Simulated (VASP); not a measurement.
# MnSe (I-4m2) in VASP: single point with PBEsol

Aim: the single point of MnSe with PBEsol.

Program: VASP 6.6.1. These are calculated values, not measurements. Logs are shortened: lines on timing, memory, paths and dates and some standing lists are left out, and cuts for length are marked.

**1. The cell of the first run**

Symmetry: I-4m2, No. 119, tetragonal system. The conventional cell has a = 4.115 Å, b = 4.115 Å, c = 5.529 Å, α = 90.00°, β = 90.00°, γ = 90.00°. Within 3.3 Å of Mn (site symmetry -4m2) lie 4 Se at 2.48 Å. Se (site symmetry -4m2) has 4 Mn at 2.48 Å within 3.3 Å.

**2. Single point, PBEsol, collinear spin, ferromagnetic start (strain +0.000 along x and y, -0.050 along z)**

The input, INCAR:

```
PREC     = Accurate       # precision mode
ENCUT    = 520            # plane-wave cutoff, eV
EDIFF    = 1E-7           # SCF threshold, eV
ISMEAR   = 0              # smearing method
SIGMA    = 0.15           # smearing width, eV
LREAL    = F              # projectors in reciprocal space
LASPH    = T              # aspherical terms in the spheres
NELM     = 150            # most SCF steps
ALGO     = Normal         # electronic algorithm
ISIF     = 2              # what is computed and relaxed
LWAVE    = F              # write WAVECAR
LCHARG   = T              # write CHGCAR
ISPIN    = 2              # spin polarisation
MAGMOM   = 4.58 0         # initial moments
LORBIT   = 11             # projections on sites
LMAXMIX  = 4              # l up to which the mixer works
GGA      = PS             # functional
LELF     = T              # ELF
LVHAR    = T            
NBANDS   = 20             # bands
```

The input, KPOINTS:

```
Automatic mesh
0
Gamma
  14 14 14
```

The input, POSCAR:

```
MnSe
1.0
    0.0000000000      2.9100000000      2.7645000000
    2.9100000000      0.0000000000      2.7645000000
    2.9100000000      2.9100000000      0.0000000000
Mn Se
1 1
Direct
    0.0000000000      0.0000000000      0.0000000000
    0.7500000000      0.7500000000      0.7500000000
```

Potentials or basis: VASP PAW PBE potentials, release 64 (Mn_pv, Se).

On the command line:

```
cat potpaw_PBE.64/Mn_pv/POTCAR potpaw_PBE.64/Se/POTCAR > POTCAR
mpirun -np 1 vasp_std > vasp.out
```

OUTCAR:

```text
PREC = Accurate
   ENCUT = 520
   EDIFF = 1E-7
   ISMEAR = 0
   LREAL = F
   LASPH = T
   NELM = 150
   ISIF = 2
   ISPIN = 2
   LORBIT = 11
   GGA = PS

 ion  position               nearest neighbor table
   1  0.000  0.000  0.000-   2 2.48   2 2.48   2 2.48   2 2.48
   2  0.750  0.750  0.750-   1 2.48   1 2.48   1 2.48   1 2.48

  LATTYP: Found a body centered tetragonal cell.
 ALAT       =     4.1153614665
 C/A-ratio  =     1.3435028843

  Lattice vectors:

 A1 = (   0.0000000000,  -2.9100000000,  -2.7645000000)
 A2 = (   0.0000000000,   2.9100000000,  -2.7645000000)
 A3 = (   2.9100000000,   0.0000000000,   2.7645000000)

Analysis of symmetry for initial positions (statically):
=====================================================================
 Subroutine PRICEL returns:
 Original cell was already a primitive cell.

 Routine SETGRP: Setting up the symmetry group for a
 body centered tetragonal supercell.

 Subroutine GETGRP returns: Found  8 space group operations
 (whereof  8 operations were pure point group operations)
 out of a pool of 16 trial point group operations.

The static configuration has the point symmetry D_2d.

Analysis of symmetry for dynamics (positions and initial velocities):
=====================================================================
 Subroutine PRICEL returns:
 Original cell was already a primitive cell.

 Routine SETGRP: Setting up the symmetry group for a
 body centered tetragonal supercell.

 Subroutine GETGRP returns: Found  8 space group operations
 (whereof  8 operations were pure point group operations)
 out of a pool of 16 trial point group operations.

The dynamic configuration has the point symmetry D_2d.

Analysis of structural, dynamic, and magnetic symmetry:
=====================================================================
 Subroutine PRICEL returns:
 Original cell was already a primitive cell.

 Routine SETGRP: Setting up the symmetry group for a
 body centered tetragonal supercell.

 Subroutine GETGRP returns: Found  8 space group operations
 (whereof  8 operations were pure point group operations)
 out of a pool of 16 trial point group operations.

The overall configuration has the point symmetry D_2d.

 Subroutine INISYM returns: Found  8 space group operations
 (whereof  8 operations are pure point group operations),
 and found     1 'primitive' translations

----------------------------------------------------------------------------------------

                                     Primitive cell

  volume of cell :      46.8201

  direct lattice vectors                    reciprocal lattice vectors
     0.000000000  2.910000000  2.764500000    -0.171821306  0.171821306  0.180864532
     2.910000000  0.000000000  2.764500000     0.171821306 -0.171821306  0.180864532
     2.910000000  2.910000000  0.000000000     0.171821306  0.171821306 -0.180864532

  length of vectors
     4.013796239  4.013796239  4.115361467     0.302914347  0.302914347  0.302914347

  position of ions in fractional coordinates (direct lattice)
     0.000000000  0.000000000  0.000000000
     0.750000000  0.750000000  0.750000000

  ion indices of the primitive-cell ions
   primitive index   ion index
                 1           1
                 2           2

----------------------------------------------------------------------------------------

 KPOINTS: Automatic mesh

Automatic generation of k-mesh.
 Grid dimensions read from file:
 generate k-points for:   14   14   14

 Generating k-lattice:

  Cartesian coordinates                     Fractional coordinates (reciprocal lattice)
    -0.012272950  0.012272950  0.012918895     0.071428571  0.000000000  0.000000000
     0.012272950 -0.012272950  0.012918895     0.000000000  0.071428571  0.000000000
     0.012272950  0.012272950 -0.012918895     0.000000000  0.000000000  0.071428571

  Length of vectors
     0.021636739  0.021636739  0.021636739

  Shift w.r.t. Gamma in fractional coordinates (k-lattice)
     0.000000000  0.000000000  0.000000000

 Subroutine IBZKPT returns following result:
 ===========================================

 Found    244 irreducible k-points:

 Following reciprocal coordinates:
            Coordinates               Weight
  0.000000  0.000000  0.000000      1.000000
  0.071429  0.000000  0.000000      8.000000
  0.142857  0.000000  0.000000      8.000000
  0.214286  0.000000  0.000000      8.000000
  0.285714  0.000000  0.000000      8.000000
  0.357143 -0.000000  0.000000      8.000000
[... 16 lines left out ...]
  0.214286  0.142857  0.000000      8.000000
  0.285714  0.142857  0.000000      8.000000
 [... further k-points ...]
   k-points           NKPTS =    244   k-points in BZ     NKDIM =    244   number of bands    NBANDS=     20
   number of dos      NEDOS =    301   number of ions     NIONS =      2
   total plane-waves  NPLWV =  28800
   dimension x,y,z NGX =    30 NGY =   30 NGZ =   32
   dimension x,y,z NGXF=    60 NGYF=   60 NGZF=   64
   ions per type =               1   1
   NGX,Y,Z   is equivalent  to a cutoff of  12.43, 12.43, 12.93 a.u.
   NGXF,Y,Z  is equivalent  to a cutoff of  24.85, 24.85, 25.85 a.u.
 SYSTEM =  unknown system
   PREC   = accura    normal or accurate (medium, high low for compatibility)
   ISTART =      0    job   : 0-new  1-cont  2-samecut
   ICHARG =      2    charge: 1-file 2-atom 10-const
   ISPIN  =      2    spin polarized calculation?
   LNONCOLLINEAR =      F non collinear calculations
   LSORBIT =      F    spin-orbit coupling
   LASPH  =      T    aspherical Exc in radial PAW
   ENCUT  =  520.0 eV  38.22 Ry    6.18 a.u.   7.46  7.46  7.65*2*pi/ulx,y,z
   NELM   =    150;   NELMIN=  2; NELMDL= -5     # of ELM steps
   EDIFF  = 0.1E-06   stopping-criterion for ELM
   LREAL  =      F    real-space projection
   EDIFFG = 0.1E-05   stopping-criterion for IOM
   NSW    =      0    number of steps for IOM
   IBRION =     -1    ionic relax: 0-MD 1-quasi-New 2-CG
   NFREE  =      0    steps in history (QN), initial steepest desc. (CG)
   ISIF   =      2    stress and relaxation
   ISYM   =      2    0-nonsym 1-usesym 2-fastsym
   POTIM  = 0.5000    time-step for ionic-motion
   TEBEG  =    0.0;   TEEND  =   0.0 temperature during run
   PSTRESS=    0.0 pullay stress
   NELECT =      19.0000    total number of electrons
   NUPDOWN=      -1.0000    fix difference up-down
   EMIN   =  10.00;   EMAX   =-10.00  energy-range for DOS
   EFERMI =   0.00;   METHOD = LEGACY
   ISMEAR =     0;   SIGMA  =   0.15  broadening in eV -4-tet -1-fermi 0-gaus
   EFERMI_NEDOS =   21; number of points for ismear=-14 and -15
   IALGO  =     38    algorithm
   IMIX   =      4    mixing-type and parameters
     AMIX     =   0.40;   BMIX     =  1.00
     AMIX_MAG =   1.60;   BMIX_MAG =  1.00
  volume/ion in A,a.u.               =      23.41       157.98
  Fermi-wavevector in a.u.,A,eV,Ry     =   1.212035  2.290414 19.987352  1.469029
  Thomas-Fermi vector in A             =   2.347532
   LORBIT       =     11    0 simple, 1 ext, 2 COOP (PROOUT), +10 PAW based schemes
   GGA     = PS    functional components
   LHFCALC =     F    Hartree Fock is set to
   AEXX    =    0.0000 exact exchange contribution
   IVDW    =     0    specifies the selected vdW correction
   LEPSILON=     F    determine dielectric tensor
   LRPA    =     F    only Hartree local field effects (RPA)
 spin polarized calculation
 Gauss-broadening in eV      SIGMA  =   0.15
  energy-cutoff  :      520.00
  volume of cell :       46.82
 maximum number of plane-waves:      1281
 NGX is ok and might be reduce to    30
   NGX = 15   NGY = 15   NGZ = 15

 number of electron      19.0000000 magnetization       4.7298639

 Free energy of the ion-electron system (eV)
  ---------------------------------------------------
  ext. energy  EPLUGINS =         0.00000000
  ---------------------------------------------------
  free energy    TOTEN  =       -13.86812863 eV

  energy without entropy =      -13.85340837  energy(sigma->0) =      -13.86076850

 E-fermi :   3.9919     XC(G=0):  -9.5684

 val. band max:        3.9881494453   @ k =   0.5000   0.4286   0.0714
 cond. band min:       3.9951223242   @ k =  -0.2857   0.1429   0.4286
 fundamental gap:      0.0069728789
 Fermi energy:         3.9918593947

 spin component 1

 k-point     1 :       0.0000    0.0000    0.0000
  band No.  band energies     occupation
      1     -46.4819      1.00000
      2     -46.4696      1.00000
      3     -46.4696      1.00000
      4     -10.1317      1.00000
      5      -0.6821      1.00000
      6      -0.6821      1.00000
[... 12 lines left out ...]
     19      15.1875      0.00000
     20      15.3948      0.00000

 k-point     2 :       0.0714    0.0000    0.0000
  band No.  band energies     occupation
      1     -46.4820      1.00000
      2     -46.4697      1.00000
      3     -46.4696      1.00000
      4     -10.1015      1.00000
      5      -0.7268      1.00000
      6      -0.6720      1.00000
[... 12 lines left out ...]
     19      14.9428      0.00000
     20      15.7776      0.00000
[... 465 lines left out ...]
      3     -46.4699      1.00000
      4      -9.8669      1.00000
      5      -1.0716      1.00000
      6      -0.5900      1.00000
[... 12 lines left out ...]
     19      15.9328      0.00000
     20      17.1287      0.00000

 k-point    24 :       0.2857    0.1429    0.0000
  band No.  band energies     occupation
      1     -46.4831      1.00000
      2     -46.4703      1.00000
      3     -46.4701      1.00000
      4      -9.7340      1.00000
      5      -1.2515      1.00000
      6      -0.5496      1.00000
[... 12 lines left out ...]
     19      15.5747      0.00000
     20      18.3402      0.00000

 [... further k-points ...]

 spin component 2

 k-point     1 :       0.0000    0.0000    0.0000
  band No.  band energies     occupation
      1     -42.1109      1.00000
      2     -42.1070      1.00000
      3     -42.1070      1.00000
      4      -9.8722      1.00000
      5       0.9452      1.00000
      6       0.9452      1.00000
[... 12 lines left out ...]
     19      16.0869      0.00000
     20      16.2430      0.00000

 k-point     2 :       0.0714    0.0000    0.0000
  band No.  band energies     occupation
      1     -42.1110      1.00000
      2     -42.1072      1.00000
      3     -42.1071      1.00000
      4      -9.8439      1.00000
      5       0.8248      1.00000
      6       0.9460      1.00000
[... 12 lines left out ...]
     19      15.8188      0.00000
     20      16.6935      0.00000
[... 465 lines left out ...]
      3     -42.1076      1.00000
      4      -9.6236      1.00000
      5       0.1529      1.00000
      6       0.8779      1.00000
[... 12 lines left out ...]
     19      16.7490      0.00000
     20      17.9870      0.00000

 k-point    24 :       0.2857    0.1429    0.0000
  band No.  band energies     occupation
      1     -42.1127      1.00000
      2     -42.1080      1.00000
      3     -42.1078      1.00000
      4      -9.4994      1.00000
      5      -0.2162      1.00000
      6       0.8664      1.00000
[... 12 lines left out ...]
     19      16.4469      0.00000
     20      19.1428      0.00000

 [... further k-points ...]

------------------------ aborting loop because EDIFF is reached ----------------------------------------

  FORCE on cell =-STRESS in cart. coord.  units (eV):
  Direction    XX          YY          ZZ          XY          YZ          ZX
  --------------------------------------------------------------------------------------
  -------------------------------------------------------------------------------------
  Total        0.4918394      0.4918394      0.6527860      0.0000000     -0.0000000      0.0000000
  in kB       16.8306657     16.8306657     22.3382331      0.0000000     -0.0000000      0.0000000
  external PRESSURE =      18.6665215 kB  Pullay stress =       0.0000000 kB

 VOLUME and BASIS-vectors are now :
 -----------------------------------------------------------------------------
  energy-cutoff  :      520.00
  volume of cell :       46.82
      direct lattice vectors                 reciprocal lattice vectors
     0.000000000  2.910000000  2.764500000    -0.171821306  0.171821306  0.180864532
     2.910000000  0.000000000  2.764500000     0.171821306 -0.171821306  0.180864532
     2.910000000  2.910000000  0.000000000     0.171821306  0.171821306 -0.180864532

 POSITION                                       TOTAL-FORCE (eV/Angst)
 -----------------------------------------------------------------------------------
      0.00000      0.00000      0.00000         0.000000      0.000000      0.000000
      4.36500      4.36500      4.14675        -0.000000     -0.000000     -0.000000
 -----------------------------------------------------------------------------------
    total drift:                               -0.000001     -0.000001     -0.000005

  FREE ENERGIE OF THE ION-ELECTRON SYSTEM (eV)
  ---------------------------------------------------
  free  energy   TOTEN  =       -13.8681286348 eV

  energy  without entropy=      -13.8534083679  energy(sigma->0) =      -13.86076850

 total charge

# of ion       s       p       d       tot
------------------------------------------
    1        0.279   6.226   4.933  11.438
    2        1.436   2.453   0.039   3.928
--------------------------------------------------
tot          1.716   8.679   4.972  15.366

 magnetization (x)

# of ion       s       p       d       tot
------------------------------------------
    1        0.053   0.069   4.066   4.188
    2        0.010   0.037   0.024   0.071
--------------------------------------------------
tot          0.063   0.106   4.090   4.259
```

It took 3.2 min on 1 thread of Intel Xeon 6975P-C (Granite Rapids), shared host; peak memory 0.45 GiB.

Results:

```yaml
Free_energy: -13.8681 eV
Pressure: 1.9 GPa
Net_moment: 4.73 μB per cell
Site_moments: Mn +4.19; Se +0.07 μB
Valence_electrons_inside_the_program's_atomic_spheres: Mn 11.44; Se 3.93
```

Caveat: the cell differs from its parent crystal (strain +0.000 along x and y, -0.050 along z); the PAW data sets were made with another functional, which shifts forces and pressure a little; a cell with one magnetic atom can't hold antiferromagnetic order, which such compounds often take; semilocal functionals often make such compounds metallic where correlation or magnetic order opens a gap, which also shifts bond lengths.
